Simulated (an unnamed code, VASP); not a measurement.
# Cross-check of SnO2 between VASP and the unnamed code

One calculation is typed for both programs; each brings its own data sets and cutoff. How far apart do they land? The cell is taken from a series of VASP runs on this material, whose earlier steps may have relaxed, scaled or displaced it; both programs get it as it stands.

Method: plane waves, with VASP 6.6.1 beside it; relaxation of cell and atoms at PBEsol with D3(BJ), in the unnamed code.

### 1. The starting structure

Symmetry: P4_2/mnm, No. 136, tetragonal system. Conventional cell: a = 4.746 Å, b = 4.746 Å, c = 3.193 Å, α = 90.00°, β = 90.00°, γ = 90.00°. Sn has 6 O at 2.05 to 2.06 Å nearest. Nearest to O lie 3 Sn at 2.05 to 2.06 Å. Farther neighbours and most contacts between anions are not listed.

As a file:

```cif
data_structure
_symmetry_space_group_name_H-M 'P 1'
_symmetry_Int_Tables_number 1
_cell_length_a 4.7456
_cell_length_b 4.7456
_cell_length_c 3.1930
_cell_angle_alpha 90.000
_cell_angle_beta 90.000
_cell_angle_gamma 90.000
_cell_volume 71.91
loop_
_atom_site_label
_atom_site_type_symbol
_atom_site_fract_x
_atom_site_fract_y
_atom_site_fract_z
_atom_site_occupancy
Sn1 Sn 0.50000 0.50000 0.50000 1
Sn2 Sn 0.00000 0.00000 0.00000 1
O3 O 0.80570 0.19430 0.50000 1
O4 O 0.69430 0.69430 0.00000 1
O5 O 0.19430 0.80570 0.50000 1
O6 O 0.30570 0.30570 0.00000 1
```

### 2. VASP: relaxation of cell and atoms, PBEsol with D3(BJ)

The relaxed volume is the usual yardstick between codes: its relative difference is about their pressure difference at one cell divided by the bulk modulus.

Lines of VASP's logs that name or quote its potential files are left out.

File INCAR:

```
SYSTEM = SnO2
PREC = Accurate
ENCUT = 520
EDIFF = 1E-07
NELM = 100
ISMEAR = 0
SIGMA = 0.03
LREAL = .FALSE.
ALGO = Normal
GGA = PS
IVDW = 12
NBANDS = 32
LORBIT = 11
LWAVE = .FALSE.
LCHARG = .FALSE.
KPAR = 4
IBRION = 2
NSW = 50
ISIF = 3
EDIFFG = -0.002
```

File POSCAR:

```
SnO2
1.0
    4.7456000000      0.0000000000      0.0000000000
    0.0000000000      4.7456000000      0.0000000000
    0.0000000000      0.0000000000      3.1930000000
Sn O
2 4
Direct
    0.5000000000      0.5000000000      0.5000000000
    0.0000000000      0.0000000000      0.0000000000
    0.8057000000      0.1943000000      0.5000000000
    0.6943000000      0.6943000000      0.0000000000
    0.1943000000      0.8057000000      0.5000000000
    0.3057000000      0.3057000000      0.0000000000
```

File KPOINTS:

```
Automatic mesh
0
Gamma
6 6 6
0 0 0
```

Potentials, in the order of the species: Sn_d and O (PBE family, release 64).

On the command line:

```console
mpirun -np 4 vasp_std
```

Numbers of over 12 decimals in the logs are rounded to 6 here.

Output:

```text
[banner, memory and clock lines left out]
running    4 mpi-ranks, on    1 nodes
 distrk:  each k-point on    1 cores,    4 groups
 distr:  one band on    1 cores,    1 groups

 POSCAR found type information on POSCAR SnO
 POSCAR found :  2 types and       6 ions
|                                                                             |
|               ----> ADVICE to this user running VASP <----                  |
|                                                                             |
|     You enforced a specific xc type in the INCAR file but a different       |
|     [... a line on the potential file left out ...]
|     I HOPE YOU KNOW WHAT YOU ARE DOING!                                     |
|                                                                             |

 LDA part: xc-table for (Slater+PW92), standard interpolation
 POSCAR, INCAR and KPOINTS ok, starting setup
 FFT: planning ... GRIDC
 FFT: planning ... GRID_SOFT
 FFT: planning ... GRID
 WAVECAR not read
 entering main loop
       N       E                     dE             d eps       ncg     rms          rms(c)
DAV:   1     0.624710696003E+03    0.62471E+03   -0.26267E+04  2864   0.254E+03
DAV:   2     0.477569877742E+02   -0.57695E+03   -0.55434E+03  2888   0.666E+02
DAV:   3    -0.405892226532E+02   -0.88346E+02   -0.87411E+02  2896   0.216E+02
DAV:   4    -0.450123476687E+02   -0.44231E+01   -0.44023E+01  3160   0.529E+01
DAV:   5    -0.451472340940E+02   -0.13489E+00   -0.13485E+00  3152   0.948E+00    0.150E+01
DAV:   6    -0.396311490135E+02    0.55161E+01   -0.19632E+01  4112   0.668E+01    0.592E+00
DAV:   7    -0.397017086792E+02   -0.70560E-01   -0.19040E+00  2888   0.785E+00    0.321E+00
DAV:   8    -0.396591620928E+02    0.42547E-01   -0.24419E-01  3744   0.474E+00    0.709E-01
DAV:   9    -0.396460500256E+02    0.13112E-01   -0.60010E-02  4104   0.373E+00    0.129E-01
DAV:  10    -0.396464647942E+02   -0.41477E-03   -0.42597E-03  3600   0.585E-01    0.425E-02
DAV:  11    -0.396465208672E+02   -0.56073E-04   -0.18223E-04  3944   0.130E-01    0.173E-02
DAV:  12    -0.396465236583E+02   -0.27911E-05   -0.16042E-05  3264   0.280E-02    0.131E-02
DAV:  13    -0.396465204890E+02    0.31693E-05   -0.12385E-05  3664   0.516E-02    0.204E-03
DAV:  14    -0.396465205895E+02   -0.10053E-06   -0.10132E-06  3544   0.875E-03    0.115E-03
DAV:  15    -0.396465206187E+02   -0.29170E-07   -0.23076E-08  2040   0.145E-03
   1 F= -.40799989E+02 E0= -.40799989E+02  d E =-.408000E+02
[...]
2 F= -.40799033E+02 E0= -.40799033E+02  d E =0.956439E-03
[...]
3 F= -.40802089E+02 E0= -.40802089E+02  d E =-.210027E-02
[...]
4 F= -.40802372E+02 E0= -.40802372E+02  d E =-.282308E-03
[...]
5 F= -.40802392E+02 E0= -.40802392E+02  d E =-.302688E-03
 curvature:  -0.63 expect dE=-0.121E-04 dE for cont linesearch -0.652E-09
 trial: gam= 0.03973 g(F)=  0.899E-05 g(S)=  0.101E-04 ort =-0.739E-06 (trialstep = 0.953E+00)
 search vector abs. value=  0.199E-04
 bond charge predicted
       N       E                     dE             d eps       ncg     rms          rms(c)
DAV:   1    -0.396555038929E+02    0.13993E-03   -0.33860E-03  2600   0.470E-01    0.397E-02
DAV:   2    -0.396554834957E+02    0.20397E-04   -0.16262E-04  3272   0.121E-01    0.207E-02
DAV:   3    -0.396554701918E+02    0.13304E-04   -0.24424E-05  3344   0.745E-02    0.567E-03
DAV:   4    -0.396554701469E+02    0.44899E-07   -0.57318E-06  3848   0.200E-02    0.172E-03
DAV:   5    -0.396554702875E+02   -0.14063E-06   -0.25879E-07  2440   0.525E-03    0.718E-04
DAV:   6    -0.396554703753E+02   -0.87826E-07   -0.53287E-08  1608   0.246E-03
   6 F= -.40802401E+02 E0= -.40802401E+02  d E =-.935219E-05
 trial-energy change:   -0.000009  1 .order   -0.000009   -0.000018   -0.000001
 step:   0.9963(harm=  0.9963)  dis= 0.00018  next Energy=   -40.802402 (dE=-0.950E-05)
 reached required accuracy - stopping structural energy minimisation
```

Hardware: 4 MPI ranks of AMD EPYC 9R45 (Zen 5), shared host.

From OUTCAR (step 2):

```text
ion  position               nearest neighbor table
   1  0.500  0.500  0.500-   3 2.05   5 2.05   4 2.06   6 2.06   4 2.06   6 2.06   2 3.72   2 3.72
                             2 3.72   2 3.72   2 3.72   2 3.72   2 3.72   2 3.72
   2  0.000  0.000  0.000-   4 2.05   6 2.05   5 2.06   3 2.06   3 2.06   5 2.06   1 3.72   1 3.72
                             1 3.72   1 3.72   1 3.72   1 3.72   1 3.72   1 3.72
   3  0.806  0.194  0.500-   1 2.05   2 2.06   2 2.06
   4  0.694  0.694  0.000-   2 2.05   1 2.06   1 2.06
   5  0.194  0.806  0.500-   1 2.05   2 2.06   2 2.06
   6  0.306  0.306  0.000-   2 2.05   1 2.06   1 2.06

  LATTYP: Found a simple tetragonal cell.
 ALAT       =     4.7456000000
 C/A-ratio  =     0.6728337829

 Subroutine GETGRP returns: Found 16 space group operations
 (whereof  8 operations were pure point group operations)

The static configuration has the point symmetry D_2h.
 The point group associated with its full space group is D_4h.

 Found     40 irreducible k-points:

   k-points           NKPTS =     40   k-points in BZ     NKDIM =     40   number of bands    NBANDS=     32

   dimension x,y,z NGX =    36 NGY =   36 NGZ =   24
   dimension x,y,z NGXF=    72 NGYF=   72 NGZF=   48

   ENCUT  =  520.0 eV  38.22 Ry    6.18 a.u.   8.82  8.82  5.94*2*pi/ulx,y,z

   NELECT =      52.0000    total number of electrons

 k-points in reciprocal lattice and weights: Automatic mesh
   0.00000000  0.00000000  0.00000000       0.005
   0.16666667  0.00000000  0.00000000       0.019
   0.33333333  0.00000000  0.00000000       0.019
   0.50000000  0.00000000  0.00000000       0.009
   0.16666667  0.16666667  0.00000000       0.019
   0.33333333  0.16666667  0.00000000       0.037
   0.50000000  0.16666667  0.00000000       0.019
   0.33333333  0.33333333  0.00000000       0.019
   0.50000000  0.33333333  0.00000000       0.019
[...]
0.50000000  0.33333333  0.50000000       0.019
   0.50000000  0.50000000  0.50000000       0.005

 Edisp (eV)   -1.14675

 average (electrostatic) potential at core
       1 -99.2706       2 -99.2706       3 -67.9470       4 -67.9470       5 -67.9470
       6 -67.9470

 E-fermi :   6.0270

 k-point     1 :       0.0000    0.0000    0.0000
  band No.  band energies     occupation
    ...
     22       4.6207      2.00000
     23       4.6207      2.00000
     24       5.1170      2.00000
     25       5.1170      2.00000
     26       5.9054      2.00000
     27       6.9113      0.00000
     28      11.8134      0.00000
     29      11.9612      0.00000
     30      11.9612      0.00000
     31      16.0734      0.00000
    ...

 k-point     2 :       0.1667    0.0000    0.0000
  band No.  band energies     occupation
    ...
     22       4.5489      2.00000
     23       4.6281      2.00000
     24       4.6461      2.00000
     25       5.1361      2.00000
     26       5.7633      2.00000
     27       7.6339      0.00000
     28      11.5775      0.00000
     29      12.0855      0.00000
     30      12.2235      0.00000
     31      16.3365      0.00000
    ...

 k-point     3 :       0.3333    0.0000    0.0000
  band No.  band energies     occupation
    ...
     22       4.2366      2.00000
     23       4.6468      2.00000
     24       4.6707      2.00000
     25       5.1856      2.00000
     26       5.4596      2.00000
     27       8.8997      0.00000
     28      11.0578      0.00000
     29      12.4381      0.00000
     30      12.5992      0.00000
     31      16.6414      0.00000
    ...

 Edisp (eV)   -1.14693

  Total      -0.00058    -0.00058     0.00105    -0.00000     0.00000     0.00000
  in kB      -0.01282    -0.01282     0.02324    -0.00000     0.00000     0.00000
  external pressure =       -0.00 kB  Pullay stress =        0.00 kB

  energy-cutoff  :      520.00
  volume of cell :       72.30
      direct lattice vectors                 reciprocal lattice vectors
     4.747375174  0.000000000  0.000000000     0.210642716  0.000000000  0.000000000
    -0.000000000  4.747375174  0.000000000    -0.000000000  0.210642716  0.000000000
     0.000000000  0.000000000  3.208194794     0.000000000  0.000000000  0.311701771

 POSITION                                       TOTAL-FORCE (eV/Angst)
 -----------------------------------------------------------------------------------
      2.37369      2.37369      1.60410        -0.000000     -0.000000      0.000000
     -0.00000      4.74738      0.00000        -0.000000     -0.000000      0.000000
      3.82663      0.92075      1.60410        -0.000273      0.000273      0.000000
      3.29443      3.29443      3.20819         0.000273      0.000273      0.000000
      0.92075      3.82663      1.60410         0.000273     -0.000273     -0.000000
      1.45294      1.45294      0.00000        -0.000273     -0.000273     -0.000000
 -----------------------------------------------------------------------------------
    total drift:                               -0.000000     -0.000000      0.000000

  FREE ENERGIE OF THE ION-ELECTRON SYSTEM (eV)
  ---------------------------------------------------
  free  energy   TOTEN  =       -40.8024013860 eV

  energy  without entropy=      -40.8024013860  energy(sigma->0) =      -40.80240139

 reached required accuracy - stopping structural energy minimisation

 total charge
# of ion       s       p       d       tot
------------------------------------------
    1        0.884   1.098  10.379  12.362
    2        0.884   1.098  10.379  12.362
    3        1.556   3.489   0.000   5.045
    4        1.556   3.489   0.000   5.045
    5        1.556   3.489   0.000   5.045
    6        1.556   3.489   0.000   5.045
--------------------------------------------------
tot          7.992  16.153  20.759  44.903

[... 3 further parts left out ...]
```

CONTCAR:

```
SnO2
   1.00000000000000
     4.7473751740804415    0.0000000000000000    0.0000000000000000
    -0.0000000000000000    4.7473751740804415    0.0000000000000000
     0.0000000000000000    0.0000000000000000    3.2081947944094344
  Sn              O
     2     4
Direct
     0.5000000000000000    0.5000000000000000    0.5000000000000000
     0.0000000000000000    1.0000000000000000    0.0000000000000000
     0.8060512840719205    0.1939487159280797    0.5000000000000000
     0.6939487159280795    0.6939487159280795    1.0000000000000000
     0.1939487159280797    0.8060512840719205    0.5000000000000000
     0.3060512840719203    0.3060512840719203    0.0000000000000000
```

[end of part 1 of 2]

[Lines on the potential files, build, host, timing and source positions are cut from VASP's logs without a mark.]

[Logs are printed without paths, hosts, clocks, repeated set-up lines and the standing remarks that a program may print on its own settings, such as how far it seeks lower states.]

[Hosts, paths, dates, database ids (printed as entryN), source tags and the programs' standing remarks are cut or masked in the printed files.]
